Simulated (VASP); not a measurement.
## Si: single point with PBEsol

Crystal: Si.

```
Si
1.0
     2.62054    0.00000    0.00000
    -1.31027    2.26946    0.00000
     0.00000    0.00000    2.46635
Si
1
Direct
  0.00000 0.00000 0.00000
```

- Program: VASP 6.6.1
- Task: single point
- Functional: PBEsol
- Potentials or basis: VASP PAW PBE potentials, release 64 (Si)
- Cutoff: 520 eV
- k mesh: 24 × 24 × 22
- Occupations: gaussian, width 0.15 eV
- Spin: no spin polarisation
- Dipole correction: no
- Further INCAR settings: ALGO = Normal; EDIFF = 1e-06; NBANDS = 8

```json
{
  "Pressure": "0.9 GPa",
  "Band gap on the k mesh": "zero (band 2 reaches 17.17 eV, above the bottom of band 3 at 5.04 eV)"
}
```

Stress tensor (GPa, compression positive):
```
0.91 0.00 0.00
0.00 0.91 0.00
0.00 0.00 0.83
```

Levels at points of the mesh, in eV from the Fermi level:
```tsv
k point	band 1	band 2	band 3	band 4	band 5
(0.00, 0.00, 0.00)	-14.17	7.50	7.97	10.34	10.34
(0.50, 0.00, 0.00)	-7.65	-6.86	5.12	6.49	12.85
(0.00, 0.00, 0.50)	-9.25	-7.27	13.96	13.96	15.01
(0.50, 0.00, 0.50)	-2.96	-2.14	-1.90	1.38	8.80
```

It took 35 s on 1 thread of Intel(R) Xeon(R) Platinum 8488C (Sapphire Rapids), with other jobs on the host, peak memory 0.17 GiB.

Caveat: the PAW data sets were made with another functional, which shifts forces and pressure a little.
